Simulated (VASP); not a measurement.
# CsGeI3 (scan) (R3m) in VASP: a series of runs

Runs on CsGeI3 (scan). Level: r2SCAN. Tasks: single point.

Everything below comes from runs of VASP 6.6.1. Logs are shortened: lines on timing, memory, paths and dates and some standing lists are left out, and cuts for length are marked.

### Step 1. The structure

It takes space group R3m (No. 160, trigonal). The conventional cell has a = 8.445 Å, b = 8.445 Å, c = 10.844 Å, α = 90.00°, β = 90.00°, γ = 120.00°. Cs (site symmetry 3m) has 12 I at 4.22 to 4.40 Å as nearest neighbours. Ge (site symmetry 3m) has 3 I at 2.75 Å as nearest neighbours. I (site symmetry m) is surrounded by 1 Ge at 2.75 Å.

### Step 2. Single point, r2SCAN

File POSCAR:

```
CsGeI3
1.0
    4.2226037168      2.4379213926      3.6146025460
   -4.2226037168      2.4379213926      3.6146025460
    0.0000000000     -4.8758427852      3.6146025460
Cs Ge I
1 1 3
Direct
    0.0099313933      0.0099313933      0.0099313933
    0.5443689074      0.5443689074      0.5443689074
    0.5055922321      0.9965452350      0.5055922321
    0.5055922321      0.5055922321      0.9965452350
    0.9965452350      0.5055922321      0.5055922321
```

File INCAR.step1:

```
SYSTEM = CsGeI3
ALGO = Normal
EDIFF = 1E-4
ENCUT = 520
GGA = PE
ISMEAR = 0
LASPH = .TRUE.
LCHARG = .FALSE.
LREAL = .FALSE.
LWAVE = .TRUE.
NBANDS = 30
NELM = 100
PREC = Accurate
SIGMA = 0.02
```

File INCAR.step2:

```
SYSTEM = CsGeI3
ALGO = Normal
EDIFF = 1E-7
ENCUT = 520
ISIF = 2
ISMEAR = 0
ISTART = 1
LASPH = .TRUE.
LCHARG = .FALSE.
LMIXTAU = .TRUE.
LREAL = .FALSE.
LWAVE = .FALSE.
METAGGA = R2SCAN
NBANDS = 30
NELM = 100
PREC = Accurate
SIGMA = 0.02
```

File KPOINTS:

```
k-points
0
G
  6 6 6
  0 0 0
```

Potentials or basis: VASP PAW PBE potentials, release 64 (Cs_sv, Ge_d, I).

On the command line:

```
$ cat potpaw_PBE.64/Cs_sv/POTCAR potpaw_PBE.64/Ge_d/POTCAR potpaw_PBE.64/I/POTCAR > POTCAR
$ cp INCAR.step1 INCAR
$ mpirun -np 1 vasp_std > vasp.out
$ cp INCAR.step2 INCAR
$ mpirun -np 1 vasp_std > vasp.out
```

OUTCAR:

```text
SYSTEM = CsGeI3
   EDIFF = 1E-7
   ENCUT = 520
   ISIF = 2
   ISMEAR = 0
   ISTART = 1
   LASPH = .TRUE.
   LREAL = .FALSE.
   METAGGA = R2SCAN
   NELM = 100
   PREC = Accurate

 ion  position               nearest neighbor table
   1  0.010  0.010  0.010-
   2  0.544  0.544  0.544-   3 2.75   5 2.75   4 2.75
   3  0.506  0.997  0.506-   2 2.75
   4  0.506  0.506  0.997-   2 2.75
   5  0.997  0.506  0.506-   2 2.75

  LATTYP: Found a trigonal (rhomboedric) cell.
 ALAT       =     6.0695300008
 COS(alpha) =     0.0319884881

  Lattice vectors:

 A1 = (   4.2226037168,   2.4379213926,   3.6146025460)
 A2 = (  -4.2226037168,   2.4379213926,   3.6146025460)
 A3 = (   0.0000000000,  -4.8758427852,   3.6146025460)

Analysis of symmetry for initial positions (statically):
=====================================================================
 Subroutine PRICEL returns:
 Original cell was already a primitive cell.

 Routine SETGRP: Setting up the symmetry group for a
 trigonal (rhombohedral) supercell.

 Subroutine GETGRP returns: Found  6 space group operations
 (whereof  6 operations were pure point group operations)
 out of a pool of 12 trial point group operations.

The static configuration has the point symmetry C_3v.

Analysis of symmetry for dynamics (positions and initial velocities):
=====================================================================
 Subroutine PRICEL returns:
 Original cell was already a primitive cell.

 Routine SETGRP: Setting up the symmetry group for a
 trigonal (rhombohedral) supercell.

 Subroutine GETGRP returns: Found  6 space group operations
 (whereof  6 operations were pure point group operations)
 out of a pool of 12 trial point group operations.

The dynamic configuration has the point symmetry C_3v.

 Subroutine INISYM returns: Found  6 space group operations
 (whereof  6 operations are pure point group operations),
 and found     1 'primitive' translations

----------------------------------------------------------------------------------------

                                     Primitive cell

  volume of cell :     223.2605

  direct lattice vectors                    reciprocal lattice vectors
     4.222603717  2.437921393  3.614602546     0.118410354  0.068364250  0.092218530
[... 92 lines left out ...]
   EDIFF  = 0.1E-06   stopping-criterion for ELM
   LREAL  =      F    real-space projection
   EDIFFG = 0.1E-05   stopping-criterion for IOM
   NSW    =      0    number of steps for IOM
   IBRION =     -1    ionic relax: 0-MD 1-quasi-New 2-CG
   NFREE  =      0    steps in history (QN), initial steepest desc. (CG)
   ISIF   =      2    stress and relaxation
   ISYM   =      2    0-nonsym 1-usesym 2-fastsym
   POTIM  = 0.5000    time-step for ionic-motion
   TEBEG  =    0.0;   TEEND  =   0.0 temperature during run
   PSTRESS=    0.0 pullay stress
   NELECT =      44.0000    total number of electrons
   NUPDOWN=      -1.0000    fix difference up-down
   EMIN   =  10.00;   EMAX   =-10.00  energy-range for DOS
   EFERMI =   0.00;   METHOD = LEGACY
   ISMEAR =     0;   SIGMA  =   0.02  broadening in eV -4-tet -1-fermi 0-gaus
   EFERMI_NEDOS =   21; number of points for ismear=-14 and -15
   IALGO  =     38    algorithm
   IMIX   =      4    mixing-type and parameters
     AMIX     =   0.40;   BMIX     =  1.00
     AMIX_MAG =   1.60;   BMIX_MAG =  1.00
  volume/ion in A,a.u.               =      44.65       301.33
  Fermi-wavevector in a.u.,A,eV,Ry     =   0.952698  1.800338 12.349095  0.907633
  Thomas-Fermi vector in A             =   2.081285
   LORBIT       =      0    0 simple, 1 ext, 2 COOP (PROOUT), +10 PAW based schemes
   METAGGA = R2SCAN    functional components
   LHFCALC =     F    Hartree Fock is set to
   AEXX    =    0.0000 exact exchange contribution
   IVDW    =     0    specifies the selected vdW correction
   LEPSILON=     F    determine dielectric tensor
   LRPA    =     F    only Hartree local field effects (RPA)
 non-spin polarized calculation
 Gauss-broadening in eV      SIGMA  =   0.02
  energy-cutoff  :      520.00
  volume of cell :      223.26
 maximum number of plane-waves:      6031
 NGX is ok and might be reduce to    48
   NGX = 23   NGY = 23   NGZ = 23

 number of electron      44.0000001 magnetization

 Free energy of the ion-electron system (eV)
  ---------------------------------------------------
  ext. energy  EPLUGINS =         0.00000000
  ---------------------------------------------------
  free energy    TOTEN  =      -117.23689000 eV

  energy without entropy =     -117.23689000  energy(sigma->0) =     -117.23689000

 E-fermi :   2.1584     XC(G=0):  -8.0854

 val. band max:        1.9914582859   @ k =   0.5000   0.5000   0.5000
 cond. band min:       3.1420924489   @ k =   0.5000   0.5000   0.5000
 fundamental gap:      1.1506341630
 Fermi energy:         2.1583934018

 k-point     1 :       0.0000    0.0000    0.0000
  band No.  band energies     occupation
      1     -23.5283      2.00000
      2     -23.5283      2.00000
      3     -23.5084      2.00000
      4     -23.5084      2.00000
      5     -23.4996      2.00000
      6     -20.2625      2.00000
[... 781 lines left out ...]
     29       7.8307      0.00000
     30       7.9822      0.00000

 [... further k-points ...]

------------------------ aborting loop because EDIFF is reached ----------------------------------------

  FORCE on cell =-STRESS in cart. coord.  units (eV):
  Direction    XX          YY          ZZ          XY          YZ          ZX
  --------------------------------------------------------------------------------------
  -------------------------------------------------------------------------------------
  Total       -0.0041397     -0.0041397     -0.0030223      0.0000000     -0.0000000      0.0000000
  in kB       -0.0297079     -0.0297079     -0.0216889      0.0000000     -0.0000000      0.0000000
  external PRESSURE =      -0.0270349 kB  Pullay stress =       0.0000000 kB

 VOLUME and BASIS-vectors are now :
 -----------------------------------------------------------------------------
  energy-cutoff  :      520.00
  volume of cell :      223.26
      direct lattice vectors                 reciprocal lattice vectors
     4.222603717  2.437921393  3.614602546     0.118410354  0.068364250  0.092218530
    -4.222603717  2.437921393  3.614602546    -0.118410354  0.068364250  0.092218530
     0.000000000 -4.875842785  3.614602546     0.000000000 -0.136728499  0.092218530

 POSITION                                       TOTAL-FORCE (eV/Angst)
 -----------------------------------------------------------------------------------
      0.00000      0.00000      0.10769         0.000000     -0.000000      0.001309
      0.00000      0.00000      5.90303         0.000000      0.000000     -0.014733
     -2.07310      1.19690      7.25714         0.000002     -0.000001      0.004475
      0.00000     -2.39381      7.25714         0.000000      0.000003      0.004475
      2.07310      1.19690      7.25714        -0.000002     -0.000001      0.004475
 -----------------------------------------------------------------------------------
    total drift:                               -0.000000     -0.000004     -0.008080

  FREE ENERGIE OF THE ION-ELECTRON SYSTEM (eV)
  ---------------------------------------------------
  free  energy   TOTEN  =      -117.2368900005 eV

  energy  without entropy=     -117.2368900005  energy(sigma->0) =     -117.23689000
```

OUTCAR.step1:

```text
SYSTEM = CsGeI3
   EDIFF = 1E-4
   ENCUT = 520
   GGA = PE
   ISMEAR = 0
[... 1027 lines left out ...]
      0.00000      0.00000      5.90303         0.000000     -0.000000     -0.209174
     -2.07310      1.19690      7.25714        -0.115815      0.066866      0.068763
      0.00000     -2.39381      7.25714         0.000000     -0.133732      0.068763
      2.07310      1.19690      7.25714         0.115815      0.066866      0.068763
 -----------------------------------------------------------------------------------
    total drift:                               -0.000000     -0.000004      0.003805

  FREE ENERGIE OF THE ION-ELECTRON SYSTEM (eV)
  ---------------------------------------------------
  free  energy   TOTEN  =       -14.1624732292 eV

  energy  without entropy=      -14.1624732292  energy(sigma->0) =      -14.16247323
```

OSZICAR.step1:

```text
N       E                     dE             d eps       ncg     rms          rms(c)
DAV:   1     0.350522526942E+03    0.35052E+03   -0.18242E+04  2322   0.170E+03
DAV:   2     0.350154447731E+02   -0.31551E+03   -0.30069E+03  2232   0.417E+02
DAV:   3    -0.122071918401E+02   -0.47223E+02   -0.46778E+02  2308   0.125E+02
DAV:   4    -0.142657993224E+02   -0.20586E+01   -0.20556E+01  2478   0.323E+01
DAV:   5    -0.143317911344E+02   -0.65992E-01   -0.65987E-01  2780   0.525E+00    0.488E+00
DAV:   6    -0.141673776604E+02    0.16441E+00   -0.27435E-01  2606   0.301E+00    0.330E+00
DAV:   7    -0.141605015533E+02    0.68761E-02   -0.20473E-01  2374   0.180E+00    0.972E-01
DAV:   8    -0.141615599645E+02   -0.10584E-02   -0.28172E-02  2406   0.116E+00    0.310E-01
DAV:   9    -0.141622565063E+02   -0.69654E-03   -0.28957E-03  2324   0.415E-01    0.716E-02
DAV:  10    -0.141623944893E+02   -0.13798E-03   -0.33087E-04  2348   0.987E-02    0.416E-02
DAV:  11    -0.141624732292E+02   -0.78740E-04   -0.16994E-04  1842   0.659E-02
   1 F= -.14162473E+02 E0= -.14162473E+02  d E =-.127015E-11
```

Run time: 14 min. Hardware: 1 thread of Intel Xeon Platinum 8259CL at 2.50GHz (Skylake/Cascade Lake), shared host; peak memory 0.5 GiB.

What came out:

```
Free energy            : -117.2369 eV
Pressure               : 0.0 GPa
Largest force          : 0.015 eV/Å
Band gap on the k mesh : 1.15 eV, direct
```

Forces in eV/Å, atoms in the order of the input:
```
Cs   0.000  0.000  0.001
Ge   0.000  0.000 -0.015
I    0.000  0.000  0.004
I    0.000  0.000  0.004
I    0.000  0.000  0.004
```

Levels at points of the mesh, in eV from the valence-band top:
```csv
k point,band 19,band 20,band 21,band 22,band 23,band 24,band 25,band 26
"(0.00, 0.00, 0.00)",-1.78,-1.66,-1.66,-1.65,3.41,3.67,3.99,3.99
"(0.50, 0.00, 0.00)",-2.04,-1.95,-1.78,-1.22,1.98,4.23,4.99,5.01
"(0.50, 0.50, 0.00)",-2.16,-2.10,-1.23,-0.58,1.59,1.92,4.72,5.42
"(0.50, 0.50, 0.50)",-1.22,-1.21,-1.21,0.00,1.15,1.55,1.55,4.16
```

Caveat: the PAW data sets were made with another functional, which shifts forces and pressure a little; spin-orbit coupling is left out, which moves the levels of the heavy elements.

### Step 3. Single point, r2SCAN

POSCAR is that of step 2.

File INCAR.step1:

```
PREC = Accurate
ENCUT = 520
ISMEAR = 0
SIGMA = 0.02
LREAL = F
LASPH = T
NELM = 100
NBANDS = 30
GGA = PE
ALGO = Normal
EDIFF = 1E-4
LWAVE = T
LCHARG = F
```

File INCAR.step2:

```
PREC = Accurate
ENCUT = 520
EDIFF = 1E-6
ISMEAR = 0
SIGMA = 0.02
LREAL = F
LASPH = T
NELM = 100
ALGO = Normal
ISIF = 2
LWAVE = F
LCHARG = F
METAGGA = R2SCAN
LMIXTAU = T
NBANDS = 30
ISTART = 1
```

File KPOINTS:

```
regular mesh
0
Gamma
  6 6 6
```

Potentials or basis: VASP PAW PBE potentials, release 64 (Cs_sv, Ge_d, I).

On the command line:

```
$ cat potpaw_PBE.64/Cs_sv/POTCAR potpaw_PBE.64/Ge_d/POTCAR potpaw_PBE.64/I/POTCAR > POTCAR
$ cp INCAR.step1 INCAR
$ mpirun -np 1 vasp_std > vasp.out
$ cp INCAR.step2 INCAR
$ mpirun -np 1 vasp_std > vasp.out
```

OUTCAR:

```text
PREC = Accurate
   ENCUT = 520
   EDIFF = 1E-6
   ISMEAR = 0
   LREAL = F
   LASPH = T
   NELM = 100
   ISIF = 2
   METAGGA = R2SCAN
   ISTART = 1

 ion  position               nearest neighbor table
   1  0.010  0.010  0.010-
   2  0.544  0.544  0.544-   3 2.75   5 2.75   4 2.75
   3  0.506  0.997  0.506-   2 2.75
   4  0.506  0.506  0.997-   2 2.75
   5  0.997  0.506  0.506-   2 2.75

[... 996 lines left out ...]
  Direction    XX          YY          ZZ          XY          YZ          ZX
  --------------------------------------------------------------------------------------
  -------------------------------------------------------------------------------------
  Total       -0.0087904     -0.0087904     -0.0077951      0.0000000      0.0000000      0.0000000
  in kB       -0.0630826     -0.0630826     -0.0559398      0.0000000      0.0000000      0.0000000
  external PRESSURE =      -0.0607017 kB  Pullay stress =       0.0000000 kB

 VOLUME and BASIS-vectors are now :
 -----------------------------------------------------------------------------
  energy-cutoff  :      520.00
  volume of cell :      223.26
      direct lattice vectors                 reciprocal lattice vectors
     4.222603717  2.437921393  3.614602546     0.118410354  0.068364250  0.092218530
    -4.222603717  2.437921393  3.614602546    -0.118410354  0.068364250  0.092218530
     0.000000000 -4.875842785  3.614602546     0.000000000 -0.136728499  0.092218530

 POSITION                                       TOTAL-FORCE (eV/Angst)
 -----------------------------------------------------------------------------------
      0.00000      0.00000      0.10769         0.000000      0.000000      0.001233
      0.00000      0.00000      5.90303         0.000000      0.000000     -0.014470
     -2.07310      1.19690      7.25714        -0.000061      0.000035      0.004412
      0.00000     -2.39381      7.25714         0.000000     -0.000070      0.004412
      2.07310      1.19690      7.25714         0.000061      0.000035      0.004412
 -----------------------------------------------------------------------------------
    total drift:                               -0.000000     -0.000004     -0.007721

  FREE ENERGIE OF THE ION-ELECTRON SYSTEM (eV)
  ---------------------------------------------------
  free  energy   TOTEN  =      -117.2368899442 eV

  energy  without entropy=     -117.2368899442  energy(sigma->0) =     -117.23688994
```

OUTCAR.step1:

```text
PREC = Accurate
   ENCUT = 520
   ISMEAR = 0
   LREAL = F
[... 1027 lines left out ...]
      0.00000      0.00000      5.90303         0.000000     -0.000000     -0.209174
     -2.07310      1.19690      7.25714        -0.115815      0.066866      0.068763
      0.00000     -2.39381      7.25714         0.000000     -0.133732      0.068763
      2.07310      1.19690      7.25714         0.115815      0.066866      0.068763
 -----------------------------------------------------------------------------------
    total drift:                               -0.000000     -0.000004      0.003805

  FREE ENERGIE OF THE ION-ELECTRON SYSTEM (eV)
  ---------------------------------------------------
  free  energy   TOTEN  =       -14.1624732292 eV

  energy  without entropy=      -14.1624732292  energy(sigma->0) =      -14.16247323
```

It took 13 min on 1 thread of Intel Xeon Platinum 8259CL at 2.50GHz (Skylake/Cascade Lake), shared host; peak memory 0.5 GiB.

Results:

| Item | Value |
| --- | --- |
| Free energy | -117.2369 eV |
| Pressure | 0.0 GPa |
| Largest force | 0.014 eV/Å |
| Band gap on the k mesh | 1.15 eV, direct |

Forces on the atoms (eV/Å):
```
Cs   0.000  0.000  0.001
Ge   0.000  0.000 -0.014
I    0.000  0.000  0.004
I    0.000  0.000  0.004
I    0.000  0.000  0.004
```

Caveat: the PAW data sets were made with another functional, which shifts forces and pressure a little; spin-orbit coupling is left out, which moves the levels of the heavy elements. r2SCAN opens gaps a little over a GGA but as a rule still falls short of measured ones.
